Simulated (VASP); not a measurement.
# AgPdO2 (Pmmm) in VASP: a series of runs

Runs on AgPdO2. Level: r2SCAN. Tasks: single point.

Everything below comes from runs of VASP 6.6.1. Logs are shortened: lines on timing, memory, paths and dates and some standing lists are left out, and cuts for length are marked.

## Step 1: The cell of the first run

It takes space group Pmmm (No. 47, orthorhombic). The conventional cell has a = 3.005 Å, b = 3.347 Å, c = 5.423 Å, α = 90.00°, β = 90.00°, γ = 90.00°. Within 2.9 Å of Ag (site symmetry mmm) lie 4 O at 2.17 Å. Within 2.7 Å of Pd (site symmetry mmm) lie 4 O at 2.01 Å. Within 2.7 Å of O (site symmetry mm2) lie 2 Pd at 2.01 Å and 2 Ag at 2.17 Å and 1 O at 2.67 Å.

## Step 2: Single point, r2SCAN

The input, POSCAR:

```
AgPdO2
1.0
    3.0045097400      0.0000000000      0.0000000000
    0.0000000000      3.3471709200      0.0000000000
    0.0000000000      0.0000000000      5.4231404900
Ag Pd O
1 1 2
Direct
    0.5000000000      0.5000000000      0.5000000000
    0.0000000000      0.0000000000      0.0000000000
    0.5000000000      0.0000000000      0.2460425300
    0.5000000000      0.0000000000      0.7539574700
```

The input, INCAR.step1:

```
ALGO = Normal
EDIFF = 1E-4
ENCUT = 520
GGA = PE
ISMEAR = 1
LASPH = True
LCHARG = False
LREAL = False
LWAVE = True
NBANDS = 24
NELM = 60
PREC = Accurate
SIGMA = 0.1
```

The input, INCAR.step2:

```
ALGO = Normal
EDIFF = 1E-7
ENCUT = 520
ISIF = 2
ISMEAR = 1
ISTART = 1
LASPH = True
LCHARG = False
LMIXTAU = True
LREAL = False
LWAVE = False
METAGGA = R2SCAN
NBANDS = 24
NELM = 60
PREC = Accurate
SIGMA = 0.1
```

The input, KPOINTS:

```
k-points
0
Gamma
  3 2 2
```

Potentials or basis: VASP PAW PBE potentials, release 64 (Ag, Pd, O).

On the command line:

```
$ cat potpaw_PBE.64/Ag/POTCAR potpaw_PBE.64/Pd/POTCAR potpaw_PBE.64/O/POTCAR > POTCAR
$ cp INCAR.step1 INCAR
$ mpirun -np 1 vasp_std > vasp.out
$ cp INCAR.step2 INCAR
$ mpirun -np 1 vasp_std > vasp.out
```

OUTCAR:

```text
EDIFF = 1E-7
   ENCUT = 520
   ISIF = 2
   ISMEAR = 1
   ISTART = 1
   LASPH = True
   LREAL = False
   METAGGA = R2SCAN
   NELM = 60
   PREC = Accurate

 ion  position               nearest neighbor table
   1  0.500  0.500  0.500-   3 2.17   4 2.17   3 2.17   4 2.17   2 3.52   2 3.52   2 3.52   2 3.52
                             2 3.52   2 3.52   2 3.52   2 3.52
   2  0.000  0.000  0.000-   3 2.01   4 2.01   3 2.01   4 2.01   1 3.52   1 3.52   1 3.52   1 3.52
                             1 3.52   1 3.52   1 3.52   1 3.52
   3  0.500  0.000  0.246-   2 2.01   2 2.01   1 2.17   1 2.17
   4  0.500  0.000  0.754-   2 2.01   2 2.01   1 2.17   1 2.17

  LATTYP: Found a simple orthorhombic cell.
 ALAT       =     3.0045097400
 B/A-ratio  =     1.1140489496
 C/A-ratio  =     1.8050001362

  Lattice vectors:

 A1 = (   3.0045097400,   0.0000000000,   0.0000000000)
 A2 = (   0.0000000000,   3.3471709200,   0.0000000000)
 A3 = (   0.0000000000,   0.0000000000,   5.4231404900)

Analysis of symmetry for initial positions (statically):
=====================================================================
 Subroutine PRICEL returns:
 Original cell was already a primitive cell.

 Routine SETGRP: Setting up the symmetry group for a
 simple orthorhombic supercell.

 Subroutine GETGRP returns: Found  8 space group operations
 (whereof  8 operations were pure point group operations)
 out of a pool of  8 trial point group operations.

The static configuration has the point symmetry D_2h.

Analysis of symmetry for dynamics (positions and initial velocities):
=====================================================================
 Subroutine PRICEL returns:
 Original cell was already a primitive cell.

 Routine SETGRP: Setting up the symmetry group for a
 simple orthorhombic supercell.

 Subroutine GETGRP returns: Found  8 space group operations
 (whereof  8 operations were pure point group operations)
 out of a pool of  8 trial point group operations.

The dynamic configuration has the point symmetry D_2h.

 Subroutine INISYM returns: Found  8 space group operations
 (whereof  8 operations are pure point group operations),
 and found     1 'primitive' translations

----------------------------------------------------------------------------------------

                                     Primitive cell

  volume of cell :      54.5384

  direct lattice vectors                    reciprocal lattice vectors
     3.004509740  0.000000000  0.000000000     0.332833003  0.000000000  0.000000000
     0.000000000  3.347170920  0.000000000     0.000000000  0.298759766  0.000000000
     0.000000000  0.000000000  5.423140490     0.000000000  0.000000000  0.184395002

  length of vectors
     3.004509740  3.347170920  5.423140490     0.332833003  0.298759766  0.184395002

  position of ions in fractional coordinates (direct lattice)
     0.500000000  0.500000000  0.500000000
     0.000000000  0.000000000  0.000000000
     0.500000000  0.000000000  0.246042530
     0.500000000  0.000000000  0.753957470

  ion indices of the primitive-cell ions
   primitive index   ion index
                 1           1
                 2           2
                 3           3
                 4           4

----------------------------------------------------------------------------------------

 KPOINTS: k-points

Automatic generation of k-mesh.
 Grid dimensions read from file:
 generate k-points for:    3    2    2

 Generating k-lattice:

  Cartesian coordinates                     Fractional coordinates (reciprocal lattice)
     0.110944334  0.000000000  0.000000000     0.333333333  0.000000000  0.000000000
     0.000000000  0.149379883  0.000000000     0.000000000  0.500000000  0.000000000
     0.000000000  0.000000000  0.092197501     0.000000000  0.000000000  0.500000000

  Length of vectors
     0.110944334  0.149379883  0.092197501

  Shift w.r.t. Gamma in fractional coordinates (k-lattice)
     0.000000000  0.000000000  0.000000000

 Subroutine IBZKPT returns following result:
 ===========================================

 Found      8 irreducible k-points:

 Following reciprocal coordinates:
            Coordinates               Weight
  0.000000  0.000000  0.000000      1.000000
  0.333333  0.000000  0.000000      2.000000
  0.000000  0.500000  0.000000      1.000000
  0.333333  0.500000  0.000000      2.000000
  0.000000  0.000000  0.500000      1.000000
  0.333333  0.000000  0.500000      2.000000
  0.000000  0.500000  0.500000      1.000000
  0.333333  0.500000  0.500000      2.000000
   k-points           NKPTS =      8   k-points in BZ     NKDIM =      8   number of bands    NBANDS=     24
   number of dos      NEDOS =    301   number of ions     NIONS =      4
   total plane-waves  NPLWV =  26880
   dimension x,y,z NGX =    24 NGY =   28 NGZ =   40
   dimension x,y,z NGXF=    48 NGYF=   56 NGZF=   80
   ions per type =               1   1   2
   NGX,Y,Z   is equivalent  to a cutoff of  13.28, 13.91, 12.26 a.u.
   NGXF,Y,Z  is equivalent  to a cutoff of  26.56, 27.81, 24.52 a.u.
 SYSTEM =  unknown system
   PREC   = accura    normal or accurate (medium, high low for compatibility)
   ISTART =      1    job   : 0-new  1-cont  2-samecut
   ICHARG =      0    charge: 1-file 2-atom 10-const
   ISPIN  =      1    spin polarized calculation?
   LNONCOLLINEAR =      F non collinear calculations
   LSORBIT =      F    spin-orbit coupling
   LASPH  =      T    aspherical Exc in radial PAW
   ENCUT  =  520.0 eV  38.22 Ry    6.18 a.u.   5.59  6.22 10.08*2*pi/ulx,y,z
   NELM   =     60;   NELMIN=  2; NELMDL=  0     # of ELM steps
   EDIFF  = 0.1E-06   stopping-criterion for ELM
   LREAL  =      F    real-space projection
   EDIFFG = 0.1E-05   stopping-criterion for IOM
   NSW    =      0    number of steps for IOM
   IBRION =     -1    ionic relax: 0-MD 1-quasi-New 2-CG
   NFREE  =      0    steps in history (QN), initial steepest desc. (CG)
   ISIF   =      2    stress and relaxation
   ISYM   =      2    0-nonsym 1-usesym 2-fastsym
   POTIM  = 0.5000    time-step for ionic-motion
   TEBEG  =    0.0;   TEEND  =   0.0 temperature during run
   PSTRESS=    0.0 pullay stress
   NELECT =      33.0000    total number of electrons
   NUPDOWN=      -1.0000    fix difference up-down
   EMIN   =  10.00;   EMAX   =-10.00  energy-range for DOS
   EFERMI =   0.00;   METHOD = LEGACY
   ISMEAR =     1;   SIGMA  =   0.10  broadening in eV -4-tet -1-fermi 0-gaus
   EFERMI_NEDOS =   21; number of points for ismear=-14 and -15
   IALGO  =     38    algorithm
   IMIX   =      4    mixing-type and parameters
     AMIX     =   0.40;   BMIX     =  1.00
     AMIX_MAG =   1.60;   BMIX_MAG =  1.00
  volume/ion in A,a.u.               =      13.63        92.01
  Fermi-wavevector in a.u.,A,eV,Ry     =   1.384667  2.616641 26.086489  1.917303
  Thomas-Fermi vector in A             =   2.509150
   LORBIT       =      0    0 simple, 1 ext, 2 COOP (PROOUT), +10 PAW based schemes
   METAGGA = R2SCAN    functional components
   LHFCALC =     F    Hartree Fock is set to
   AEXX    =    0.0000 exact exchange contribution
   IVDW    =     0    specifies the selected vdW correction
   LEPSILON=     F    determine dielectric tensor
   LRPA    =     F    only Hartree local field effects (RPA)
 non-spin polarized calculation
 Methfessel and Paxton  Order N= 1 SIGMA  =   0.10
  energy-cutoff  :      520.00
  volume of cell :       54.54
 maximum number of plane-waves:      1496
 NGX is ok and might be reduce to    24
   NGX = 11   NGY = 13   NGZ = 21

 number of electron      32.9999994 magnetization

 Free energy of the ion-electron system (eV)
  ---------------------------------------------------
  ext. energy  EPLUGINS =         0.00000000
  ---------------------------------------------------
  free energy    TOTEN  =       -57.85385139 eV

  energy without entropy =      -57.85631978  energy(sigma->0) =      -57.85467419

 E-fermi :   5.3209     XC(G=0): -11.8801

 val. band max:        5.2636645546   @ k =   0.0000   0.0000   0.5000
 cond. band min:       5.7858167672   @ k =   0.0000   0.5000   0.5000
 fundamental gap:      0.5221522125
 Fermi energy:         5.3209286891

 k-point     1 :       0.0000    0.0000    0.0000
  band No.  band energies     occupation
      1     -14.9922      2.00000
      2     -13.9079      2.00000
      3      -2.6875      2.00000
      4      -1.0646      2.00000
      5      -1.0490      2.00000
      6       0.4549      2.00000
[... 16 lines left out ...]
     23      19.2835      0.00000
     24      19.9295      0.00000

 k-point     2 :       0.3333    0.0000    0.0000
  band No.  band energies     occupation
      1     -14.5170      2.00000
      2     -14.1119      2.00000
      3      -1.6401      2.00000
      4      -0.7418      2.00000
      5      -0.7279      2.00000
      6      -0.6980      2.00000
[... 16 lines left out ...]
     23      18.0139      0.00000
     24      19.3228      0.00000

 k-point     3 :       0.0000    0.5000    0.0000
  band No.  band energies     occupation
      1     -14.7201      2.00000
      2     -13.9826      2.00000
      3      -1.8212      2.00000
      4      -1.0298      2.00000
      5      -0.8611      2.00000
      6      -0.1245      2.00000
[... 16 lines left out ...]
     23      17.8942      0.00000
     24      17.9278      0.00000

 k-point     4 :       0.3333    0.5000    0.0000
  band No.  band energies     occupation
      1     -14.2510      2.00000
      2     -14.1835      2.00000
      3      -1.2228      2.00000
      4      -1.0863      2.00000
      5      -0.8696      2.00000
      6      -0.3726      2.00000
[... 16 lines left out ...]
     23      16.8744      0.00000
     24      17.4820      0.00000

 k-point     5 :       0.0000    0.0000    0.5000
  band No.  band energies     occupation
      1     -14.6378      2.00000
      2     -14.3391      2.00000
      3      -1.1180      2.00000
      4      -0.9829      2.00000
      5      -0.8777      2.00000
      6      -0.7546      2.00000
[... 16 lines left out ...]
     23      19.1087      0.00000
     24      19.3319      0.00000

 k-point     6 :       0.3333    0.0000    0.5000
  band No.  band energies     occupation
      1     -14.4790      2.00000
      2     -14.1554      2.00000
      3      -1.6984      2.00000
      4      -0.9918      2.00000
      5      -0.8717      2.00000
      6       0.2643      2.00000
[... 16 lines left out ...]
     23      18.0134      0.00000
     24      19.2904      0.00000

 k-point     7 :       0.0000    0.5000    0.5000
  band No.  band energies     occupation
      1     -14.6624      2.00000
      2     -14.0537      2.00000
      3      -1.7832      2.00000
      4      -1.1826      2.00000
      5      -1.1067      2.00000
      6       0.2909      2.00000
[... 16 lines left out ...]
     23      16.7856      0.00000
     24      20.7051      0.00000

 k-point     8 :       0.3333    0.5000    0.5000
  band No.  band energies     occupation
      1     -14.2291      2.00000
      2     -14.2062      2.00000
      3      -1.1662      2.00000
      4      -0.6535      2.00000
      5      -0.5345      2.00000
      6      -0.2830      2.00000
[... 16 lines left out ...]
     23      17.0608      0.00000
     24      17.8793      0.00000

------------------------ aborting loop because EDIFF is reached ----------------------------------------

  FORCE on cell =-STRESS in cart. coord.  units (eV):
  Direction    XX          YY          ZZ          XY          YZ          ZX
  --------------------------------------------------------------------------------------
  -------------------------------------------------------------------------------------
  Total       -0.0595834      1.5806890     -0.3605618      0.0000000      0.0000000      0.0000000
  in kB       -1.7503856     46.4359831    -10.5922423      0.0000000      0.0000000      0.0000000
  external PRESSURE =      11.3644517 kB  Pullay stress =       0.0000000 kB

 VOLUME and BASIS-vectors are now :
 -----------------------------------------------------------------------------
  energy-cutoff  :      520.00
  volume of cell :       54.54
      direct lattice vectors                 reciprocal lattice vectors
     3.004509740  0.000000000  0.000000000     0.332833003  0.000000000  0.000000000
     0.000000000  3.347170920  0.000000000     0.000000000  0.298759766  0.000000000
     0.000000000  0.000000000  5.423140490     0.000000000  0.000000000  0.184395002

 POSITION                                       TOTAL-FORCE (eV/Angst)
 -----------------------------------------------------------------------------------
      1.50225      1.67359      2.71157         0.000000      0.000000      0.000000
      0.00000      0.00000      0.00000         0.000000      0.000000      0.000000
      1.50225      0.00000      1.33432         0.000000      0.000000      0.227586
      1.50225      0.00000      4.08882         0.000000     -0.000000     -0.227586
 -----------------------------------------------------------------------------------
    total drift:                                0.000000      0.000000     -0.000000

  FREE ENERGIE OF THE ION-ELECTRON SYSTEM (eV)
  ---------------------------------------------------
  free  energy   TOTEN  =       -57.8538513896 eV

  energy  without entropy=      -57.8563197763  energy(sigma->0) =      -57.85467419
```

Wall time 43 s (1 thread of Intel Xeon Platinum 8259CL at 2.50GHz (Skylake/Cascade Lake), shared host); peak memory 0.17 GiB.

Results:

```
Free energy   : -57.8539 eV
Pressure      : 1.1 GPa
Largest force : 0.228 eV/Å
```

Forces on the atoms (eV/Å):
```
Ag   0.000  0.000  0.000
Pd   0.000  0.000  0.000
O    0.000  0.000  0.228
O    0.000  0.000 -0.228
```

Caveat: the k points lie up to 0.94 Å⁻¹ apart; the PAW data sets were made with another functional, which shifts forces and pressure a little; an odd number of electrons without spin polarisation forces a metal; a magnetic or distorted state may lie lower.

## Step 3: Single point, r2SCAN

POSCAR is that of step 2.

The input, INCAR.step1:

```
  ALGO = Normal
  EDIFF = 1E-4
  ENCUT = 520
  GGA = PE
  ISMEAR = 1
  LASPH = True
  LCHARG = False
  LREAL = False
  LWAVE = True
  NBANDS = 24
  NELM = 60
  PREC = Accurate
  SIGMA = 0.1
```

The input, INCAR.step2:

```
  ALGO = Normal
  EDIFF = 1E-6
  ENCUT = 520
  ISIF = 2
  ISMEAR = 1
  ISTART = 1
  LASPH = True
  LCHARG = False
  LMIXTAU = True
  LREAL = False
  LWAVE = False
  METAGGA = R2SCAN
  NBANDS = 24
  NELM = 60
  PREC = Accurate
  SIGMA = 0.1
```

The input, KPOINTS:

```
k-points
0
Gamma
  4 4 2
```

Potentials or basis: VASP PAW PBE potentials, release 64 (Ag, Pd, O).

On the command line:

```
$ cat potpaw_PBE.64/Ag/POTCAR potpaw_PBE.64/Pd/POTCAR potpaw_PBE.64/O/POTCAR > POTCAR
$ cp INCAR.step1 INCAR
$ mpirun -np 1 vasp_std > vasp.out
$ cp INCAR.step2 INCAR
$ mpirun -np 1 vasp_std > vasp.out
```

OUTCAR:

```text
EDIFF = 1E-6
   ENCUT = 520
   ISIF = 2
   ISMEAR = 1
   ISTART = 1
   LASPH = True
   LREAL = False
   METAGGA = R2SCAN
   NELM = 60
   PREC = Accurate

 ion  position               nearest neighbor table
   1  0.500  0.500  0.500-   3 2.17   4 2.17   3 2.17   4 2.17   2 3.52   2 3.52   2 3.52   2 3.52
                             2 3.52   2 3.52   2 3.52   2 3.52
   2  0.000  0.000  0.000-   3 2.01   4 2.01   3 2.01   4 2.01   1 3.52   1 3.52   1 3.52   1 3.52
                             1 3.52   1 3.52   1 3.52   1 3.52
[... 683 lines left out ...]
  --------------------------------------------------------------------------------------
  -------------------------------------------------------------------------------------
  Total       -0.0491516     -0.1149384      0.2872983     -0.0000000      0.0000000      0.0000000
  in kB       -1.4439301     -3.3765522      8.4399765     -0.0000000      0.0000000      0.0000000
  external PRESSURE =       1.2064981 kB  Pullay stress =       0.0000000 kB

 VOLUME and BASIS-vectors are now :
 -----------------------------------------------------------------------------
  energy-cutoff  :      520.00
  volume of cell :       54.54
      direct lattice vectors                 reciprocal lattice vectors
     3.004509740  0.000000000  0.000000000     0.332833003  0.000000000  0.000000000
     0.000000000  3.347170920  0.000000000     0.000000000  0.298759766  0.000000000
     0.000000000  0.000000000  5.423140490     0.000000000  0.000000000  0.184395002

 POSITION                                       TOTAL-FORCE (eV/Angst)
 -----------------------------------------------------------------------------------
      1.50225      1.67359      2.71157         0.000000      0.000000     -0.000000
      0.00000      0.00000      0.00000         0.000000      0.000000     -0.000000
      1.50225      0.00000      1.33432         0.000000      0.000000     -0.113421
      1.50225      0.00000      4.08882         0.000000      0.000000      0.113421
 -----------------------------------------------------------------------------------
    total drift:                                0.000000      0.000000     -0.000000

  FREE ENERGIE OF THE ION-ELECTRON SYSTEM (eV)
  ---------------------------------------------------
  free  energy   TOTEN  =       -57.9200363232 eV

  energy  without entropy=      -57.9143443997  energy(sigma->0) =      -57.91813902
```

OUTCAR.step1:

```text
EDIFF = 1E-4
   ENCUT = 520
   GGA = PE
   ISMEAR = 1
[... 710 lines left out ...]
      1.50225      1.67359      2.71157         0.000000     -0.000000      0.000000
      0.00000      0.00000      0.00000         0.000000     -0.000000      0.000000
      1.50225      0.00000      1.33432         0.000000      0.000000     -0.107054
      1.50225      0.00000      4.08882         0.000000     -0.000000      0.107054
 -----------------------------------------------------------------------------------
    total drift:                                0.000000      0.000000     -0.000000

  FREE ENERGIE OF THE ION-ELECTRON SYSTEM (eV)
  ---------------------------------------------------
  free  energy   TOTEN  =       -19.1172293953 eV

  energy  without entropy=      -19.1126524274  energy(sigma->0) =      -19.11570374
```

OSZICAR.step1:

```text
N       E                     dE             d eps       ncg     rms          rms(c)
DAV:   1     0.225563420415E+03    0.22556E+03   -0.16647E+04   864   0.130E+03
DAV:   2    -0.123427681366E+02   -0.23791E+03   -0.22066E+03   992   0.319E+02
DAV:   3    -0.228040178453E+02   -0.10461E+02   -0.10391E+02  1016   0.717E+01
DAV:   4    -0.228765087178E+02   -0.72491E-01   -0.72481E-01   992   0.626E+00
DAV:   5    -0.228774687820E+02   -0.96006E-03   -0.96006E-03  1040   0.728E-01    0.217E+01
DAV:   6    -0.201680315987E+02    0.27094E+01   -0.14164E+01   936   0.412E+01    0.148E+01
DAV:   7    -0.192452089430E+02    0.92282E+00   -0.38829E+00   952   0.279E+01    0.101E+01
DAV:   8    -0.191760198461E+02    0.69189E-01   -0.67151E-01   944   0.113E+01    0.479E+00
DAV:   9    -0.191228999100E+02    0.53120E-01   -0.14805E-01   952   0.668E+00    0.800E-01
DAV:  10    -0.191173728502E+02    0.55271E-02   -0.15468E-02   968   0.168E+00    0.294E-01
DAV:  11    -0.191171757687E+02    0.19708E-03   -0.16375E-03   952   0.372E-01    0.139E-01
DAV:  12    -0.191172293953E+02   -0.53627E-04   -0.17324E-04   784   0.155E-01
   1 F= -.19117229E+02 E0= -.19115704E+02  d E =-.457697E-02
```

It took 62 s on 1 thread of Intel Xeon Platinum 8259CL at 2.50GHz (Skylake/Cascade Lake), shared host; peak memory 0.19 GiB.

Results:

```
Free energy   : -57.9200 eV
Pressure      : 0.1 GPa
Largest force : 0.113 eV/Å
```

Forces in eV/Å, atoms in the order of the input:
```
Ag   0.000  0.000  0.000
Pd   0.000  0.000  0.000
O    0.000  0.000 -0.113
O    0.000  0.000  0.113
```

Caveat: the k points lie up to 0.58 Å⁻¹ apart; the PAW data sets were made with another functional, which shifts forces and pressure a little; an odd number of electrons without spin polarisation forces a metal; a magnetic or distorted state may lie lower.

[end of part 1 of 2]
